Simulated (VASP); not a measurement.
# TePtSe in VASP: notebook, part 2 of 2

VASP 6.6.1.

### 4 Single point, PBEsol

File INCAR:

```
SYSTEM = TePtSe
  ALGO = Normal
  EDIFF = 1E-6
  ENCUT = 400
  GGA = PS
  GGA_COMPAT = .FALSE.
  ISIF = 2
  ISMEAR = -1
  LASPH = .TRUE.
  LCHARG = .FALSE.
  LREAL = .FALSE.
  LWAVE = .FALSE.
  NBANDS = 31
  NELM = 120
  PREC = Accurate
  SIGMA = 0.1
```

File KPOINTS:

```
k-points
0
G
  2 2 2
  0 0 0
```

File POSCAR:

```
TePtSe
1.0
    7.8153400000      0.0000000000      0.0000000000
   -1.9538300000      3.3841400000      0.0000000000
    0.0000000000      0.0000000000      5.3424100000
Te Pt Se
2 2 2
Direct
   -0.0074903682     -0.0077677046      0.2498578357
    0.4971433813      0.0068939228      0.2464717234
    0.1679369558      0.6622093058      0.9932006342
    0.6683862633      0.6770644831      0.9982925309
    0.3367879323      0.3367443427      0.7562410972
    0.8367456412      0.3266720644      0.7551239983
```

Potentials or basis: VASP PAW PBE potentials, release 64 (Te, Pt, Se).

On the command line:

```console
> cat potpaw_PBE.64/Te/POTCAR potpaw_PBE.64/Pt/POTCAR potpaw_PBE.64/Se/POTCAR > POTCAR
> mpirun -np 1 vasp_std > vasp.out
```

OUTCAR:

```text
SYSTEM = TePtSe
   EDIFF = 1E-6
   ENCUT = 400
   GGA = PS
   ISIF = 2
   ISMEAR = -1
   LASPH = .TRUE.
   LREAL = .FALSE.
   NELM = 120
   PREC = Accurate

 ion  position               nearest neighbor table
   1  0.993  0.992  0.250-   4 2.57   3 2.65   3 2.68
   2  0.497  0.007  0.246-   3 2.61   4 2.63   4 2.63
   3  0.168  0.662  0.993-   5 2.58   6 2.58   2 2.61   5 2.61   1 2.65   1 2.68
   4  0.668  0.677  0.998-   6 2.55   1 2.57   5 2.59   2 2.63   2 2.63   6 2.66
   5  0.337  0.337  0.756-   3 2.58   4 2.59   3 2.61
   6  0.837  0.327  0.755-   4 2.55   3 2.58   4 2.66

  Warning from LATTYP: Monoclinic adjustment (A1->A3, A2->A1, A3->A2)!
  LATTYP: Found a simple orthorhombic cell.
 ALAT       =     3.9076662100
 B/A-ratio  =     1.3671612960
 C/A-ratio  =     1.7320534050

  Lattice vectors:

 A1 = (  -1.9538300000,   3.3841400000,   0.0000000000)
 A2 = (   0.0000000000,   0.0000000000,   5.3424100000)
 A3 = (   5.8615100000,   3.3841400000,   0.0000000000)

Analysis of symmetry for initial positions (statically):
=====================================================================
 Subroutine PRICEL returns:
 Original cell was already a primitive cell.

 Routine SETGRP: Setting up the symmetry group for a
 simple orthorhombic supercell.

 Subroutine GETGRP returns: Found  1 space group operations
 (whereof  1 operations were pure point group operations)
 out of a pool of  8 trial point group operations.

The static configuration has the point symmetry C_1 .

Analysis of symmetry for dynamics (positions and initial velocities):
=====================================================================
 Subroutine PRICEL returns:
 Original cell was already a primitive cell.

 Routine SETGRP: Setting up the symmetry group for a
 simple orthorhombic supercell.

 Subroutine GETGRP returns: Found  1 space group operations
 (whereof  1 operations were pure point group operations)
 out of a pool of  8 trial point group operations.

The dynamic configuration has the point symmetry C_1 .

 Subroutine INISYM returns: Found  1 space group operations
 (whereof  1 operations are pure point group operations),
 and found     1 'primitive' translations

----------------------------------------------------------------------------------------

                                     Primitive cell

  volume of cell :     141.2972

  direct lattice vectors                    reciprocal lattice vectors
     7.815340000  0.000000000  0.000000000     0.127953486  0.073873823  0.000000000
    -1.953830000  3.384140000  0.000000000     0.000000000  0.295496049  0.000000000
     0.000000000  0.000000000  5.342410000     0.000000000  0.000000000  0.187181441

  length of vectors
     7.815340000  3.907666210  5.342410000     0.147747881  0.295496049  0.187181441

  position of ions in fractional coordinates (direct lattice)
     0.992509632  0.992232295  0.249857836
     0.497143381  0.006893923  0.246471723
     0.167936956  0.662209306  0.993200634
     0.668386263  0.677064483  0.998292531
     0.336787932  0.336744343  0.756241097
     0.836745641  0.326672064  0.755123998

  ion indices of the primitive-cell ions
   primitive index   ion index
                 1           1
[... 30 lines left out ...]
 Found      8 irreducible k-points:

 Following reciprocal coordinates:
            Coordinates               Weight
  0.000000  0.000000  0.000000      1.000000
  0.500000  0.000000  0.000000      1.000000
  0.000000  0.500000  0.000000      1.000000
  0.500000  0.500000  0.000000      1.000000
  0.000000  0.000000  0.500000      1.000000
  0.500000  0.000000  0.500000      1.000000
  0.000000  0.500000  0.500000      1.000000
  0.500000  0.500000  0.500000      1.000000
   k-points           NKPTS =      8   k-points in BZ     NKDIM =      8   number of bands    NBANDS=     31
   number of dos      NEDOS =    301   number of ions     NIONS =      6
   total plane-waves  NPLWV =  54432
   dimension x,y,z NGX =    54 NGY =   28 NGZ =   36
   dimension x,y,z NGXF=   108 NGYF=   56 NGZF=   72
   ions per type =               2   2   2
   NGX,Y,Z   is equivalent  to a cutoff of  11.49, 11.91, 11.20 a.u.
   NGXF,Y,Z  is equivalent  to a cutoff of  22.97, 23.82, 22.41 a.u.
 SYSTEM =  TePtSe
   PREC   = accura    normal or accurate (medium, high low for compatibility)
   ISTART =      0    job   : 0-new  1-cont  2-samecut
   ICHARG =      2    charge: 1-file 2-atom 10-const
   ISPIN  =      1    spin polarized calculation?
   LNONCOLLINEAR =      F non collinear calculations
   LSORBIT =      F    spin-orbit coupling
   LASPH  =      T    aspherical Exc in radial PAW
   ENCUT  =  400.0 eV  29.40 Ry    5.42 a.u.  12.74  6.37  8.71*2*pi/ulx,y,z
   NELM   =    120;   NELMIN=  2; NELMDL= -5     # of ELM steps
   EDIFF  = 0.1E-05   stopping-criterion for ELM
   LREAL  =      F    real-space projection
   EDIFFG = 0.1E-04   stopping-criterion for IOM
   NSW    =      0    number of steps for IOM
   IBRION =     -1    ionic relax: 0-MD 1-quasi-New 2-CG
   NFREE  =      0    steps in history (QN), initial steepest desc. (CG)
   ISIF   =      2    stress and relaxation
   ISYM   =      2    0-nonsym 1-usesym 2-fastsym
   POTIM  = 0.5000    time-step for ionic-motion
   TEBEG  =    0.0;   TEEND  =   0.0 temperature during run
   PSTRESS=    0.0 pullay stress
   NELECT =      44.0000    total number of electrons
   NUPDOWN=      -1.0000    fix difference up-down
   EMIN   =  10.00;   EMAX   =-10.00  energy-range for DOS
   EFERMI =   0.00;   METHOD = LEGACY
   ISMEAR =    -1;   SIGMA  =   0.10  broadening in eV -4-tet -1-fermi 0-gaus
   EFERMI_NEDOS =   21; number of points for ismear=-14 and -15
   IALGO  =     38    algorithm
   IMIX   =      4    mixing-type and parameters
     AMIX     =   0.40;   BMIX     =  1.00
     AMIX_MAG =   1.60;   BMIX_MAG =  1.00
  volume/ion in A,a.u.               =      23.55       158.92
  Fermi-wavevector in a.u.,A,eV,Ry     =   1.109638  2.096911 16.752801  1.231296
  Thomas-Fermi vector in A             =   2.246180
   LORBIT       =      0    0 simple, 1 ext, 2 COOP (PROOUT), +10 PAW based schemes
   GGA     = PS    functional components
   LHFCALC =     F    Hartree Fock is set to
   AEXX    =    0.0000 exact exchange contribution
   IVDW    =     0    specifies the selected vdW correction
   LEPSILON=     F    determine dielectric tensor
   LRPA    =     F    only Hartree local field effects (RPA)
 non-spin polarized calculation
  energy-cutoff  :      400.00
  volume of cell :      141.30
 maximum number of plane-waves:      2588
 NGX is ok and might be reduce to    54
   NGX = 25   NGY = 13   NGZ = 17

 number of electron      43.9999999 magnetization

 Free energy of the ion-electron system (eV)
  ---------------------------------------------------
  ext. energy  EPLUGINS =         0.00000000
  ---------------------------------------------------
  free energy    TOTEN  =       -31.17040048 eV

  energy without entropy =      -31.12755369  energy(sigma->0) =      -31.14897708

 E-fermi :   6.9128     XC(G=0): -10.4473

 val. band max:        6.8600231127   @ k =   0.5000   0.5000   0.0000
 cond. band min:       7.0077254389   @ k =   0.5000   0.5000   0.0000
 fundamental gap:      0.1477023262
 Fermi energy:         6.9127687680

 k-point     1 :       0.0000    0.0000    0.0000
  band No.  band energies     occupation
      1      -7.7431      2.00000
      2      -6.4804      2.00000
      3      -5.0643      2.00000
      4      -4.8389      2.00000
      5      -0.0230      2.00000
      6       0.2283      2.00000
[... 261 lines left out ...]
     30      13.2258      0.00000
     31      13.7917      0.00000

------------------------ aborting loop because EDIFF is reached ----------------------------------------

  FORCE on cell =-STRESS in cart. coord.  units (eV):
  Direction    XX          YY          ZZ          XY          YZ          ZX
  --------------------------------------------------------------------------------------
  -------------------------------------------------------------------------------------
  Total       -1.0670418     -1.8676525     -1.7160595      1.0927283      0.7032559      2.1716336
  in kB      -12.0992541    -21.1774300    -19.4585068     12.3905146      7.9742629     24.6242900
  external PRESSURE =     -17.5783969 kB  Pullay stress =       0.0000000 kB

 VOLUME and BASIS-vectors are now :
 -----------------------------------------------------------------------------
  energy-cutoff  :      400.00
  volume of cell :      141.30
      direct lattice vectors                 reciprocal lattice vectors
     7.815340000  0.000000000  0.000000000     0.127953486  0.073873823  0.000000000
    -1.953830000  3.384140000  0.000000000     0.000000000  0.295496049  0.000000000
     0.000000000  0.000000000  5.342410000     0.000000000  0.000000000  0.187181441

 POSITION                                       TOTAL-FORCE (eV/Angst)
 -----------------------------------------------------------------------------------
      5.81815      3.35785      1.33484         0.832000      0.274070     -0.042305
      3.87188      0.02333      1.31675         0.247617      0.198398      0.158535
      0.01864      2.24101      5.30609        -0.347407      0.050831     -0.222718
      3.90080      2.29128      5.33329        -0.177510     -0.485501     -0.751094
      1.97417      1.13959      4.04015        -0.147159     -0.207682      0.401326
      5.90119      1.10550      4.03418        -0.407541      0.169884      0.456256
 -----------------------------------------------------------------------------------
    total drift:                               -0.000111     -0.000107     -0.000136

  FREE ENERGIE OF THE ION-ELECTRON SYSTEM (eV)
  ---------------------------------------------------
  free  energy   TOTEN  =       -31.1704004787 eV

  energy  without entropy=      -31.1275536889  energy(sigma->0) =      -31.14897708
```

Run time: 64 s. Hardware: 1 thread of Intel Xeon 8259CL, shared host; peak memory 0.2 GiB.

Results:

```
Free energy            : -31.1704 eV
Pressure               : -1.8 GPa
Largest force          : 0.912 eV/Å
Band gap on the k mesh : zero (bands 22 and 23 overlap by 0.58 eV)
```

Forces in eV/Å, atoms in the order of the input:
```
Te   0.832  0.274 -0.042
Te   0.248  0.198  0.159
Pt  -0.347  0.051 -0.223
Pt  -0.178 -0.486 -0.751
Se  -0.147 -0.208  0.401
Se  -0.408  0.170  0.456
```

Caveat: the k points lie up to 0.80 Å⁻¹ apart, too coarse for converged energies and pressures of a metal; the PAW data sets were made with another functional, which shifts forces and pressure a little; spin-orbit coupling is left out, which moves the levels of the heavy elements.

### 5 Molecular dynamics, PBEsol

File INCAR:

```
PREC     = Normal         # precision mode
ENCUT    = 350            # plane-wave cutoff, eV
EDIFF    = 1E-5           # SCF threshold, eV
ISMEAR   = -1             # smearing method
SIGMA    = 0.1            # smearing width, eV
LREAL    = False          # projectors in reciprocal space
LASPH    = True           # aspherical terms in the spheres
NELM     = 120            # most SCF steps
ALGO     = Normal         # electronic algorithm
ISIF     = 2              # what is computed and relaxed
LWAVE    = False          # write WAVECAR
LCHARG   = False          # write CHGCAR
GGA      = PS             # functional
IBRION   = 0              # ionic algorithm
NSW      = 10             # ionic steps
POTIM    = 2.0            # step
TEBEG    = 500.0        
TEEND    = 500.0        
ISYM     = 0            
NELMIN   = 4            
RANDOM_SEED= 867 0 0      
MDALGO   = 3            
LANGEVIN_GAMMA= 50 50 50     
GGA_COMPAT= False        
MAXMIX   = 40
```

File KPOINTS:

```
Automatic mesh
0
Gamma
  2 2 2
```

File POSCAR:

```
TePtSe
1.0
    7.8153400000      0.0000000000      0.0000000000
   -1.9538300000      3.3841400000      0.0000000000
    0.0000000000      0.0000000000      5.3424100000
Te Pt Se
2 2 2
Direct
    0.0000000000      0.0000000000      0.2526100000
    0.5000000000      0.0000000000      0.2526100000
    0.1666666667      0.6666666667      0.9924900000
    0.6666666667      0.6666666667      0.9924900000
    0.3333333333      0.3333333333      0.7549000000
    0.8333333333      0.3333333333      0.7549000000
```

On the command line:

```console
> cat potpaw_PBE.64/Te/POTCAR potpaw_PBE.64/Pt/POTCAR potpaw_PBE.64/Se/POTCAR > POTCAR
> mpirun -np 1 vasp_std > vasp.out
```

It took 1.9 min on 1 thread of Intel Xeon 8259CL, shared host; peak memory 0.15 GiB.

The path:
```csv
step,potential energy change (eV),largest force (eV/Å),pressure (GPa),volume (Å³),temperature (K)
1,0.0000,0.4806,-2.97,141.30,481
2,-0.0041,0.4573,-2.84,141.30,514
3,-0.0057,0.4568,-2.71,141.30,582
4,-0.0050,0.4489,-2.56,141.30,608
5,-0.0047,0.5056,-2.35,141.30,563
6,-0.0010,0.5303,-2.22,141.30,537
7,0.0010,0.6277,-2.08,141.30,586
8,0.0056,0.7730,-1.93,141.30,714
9,0.0099,0.8750,-1.78,141.30,713
10,0.0158,0.9606,-1.65,141.30,647
```

Caveat: the k points lie up to 0.80 Å⁻¹ apart, too coarse for converged energies, forces and pressures; the PAW data sets were made with another functional, which shifts forces and pressure a little; spin-orbit coupling is left out, which moves the levels of the heavy elements.

### 6 The runs side by side

| task | cell | cutoff (eV) | gap on the mesh (eV) | pressure (GPa) | largest force (eV/Å) |
| --- | --- | --- | --- | --- | --- |
| single point | as given, atomic positions A | 400 | none | -2.6 | 0.58 |
| single point | as given, atomic positions B | 400 | none | -2.1 | 0.69 |
| single point | as given, atomic positions C | 400 | none | -1.8 | 0.91 |
| molecular dynamics | as given, atomic positions D | 350 | - | - | - |

Alike in all rows: level PBEsol; potentials or basis VASP PAW PBE potentials, release 64 (Te, Pt, Se); no spin polarisation; k mesh 2 × 2 × 2; smearing fermi-dirac 0.1 eV.

Caveats: all runs use coarse meshes; the PAW data sets were made with another functional, which shifts forces and pressure a little; spin-orbit coupling is left out, which moves the levels of the heavy elements.

Absolute energies hang on the potentials; compare differences alone.

The gap in the log of VASP goes by the Fermi energy; the results here count the filled bands.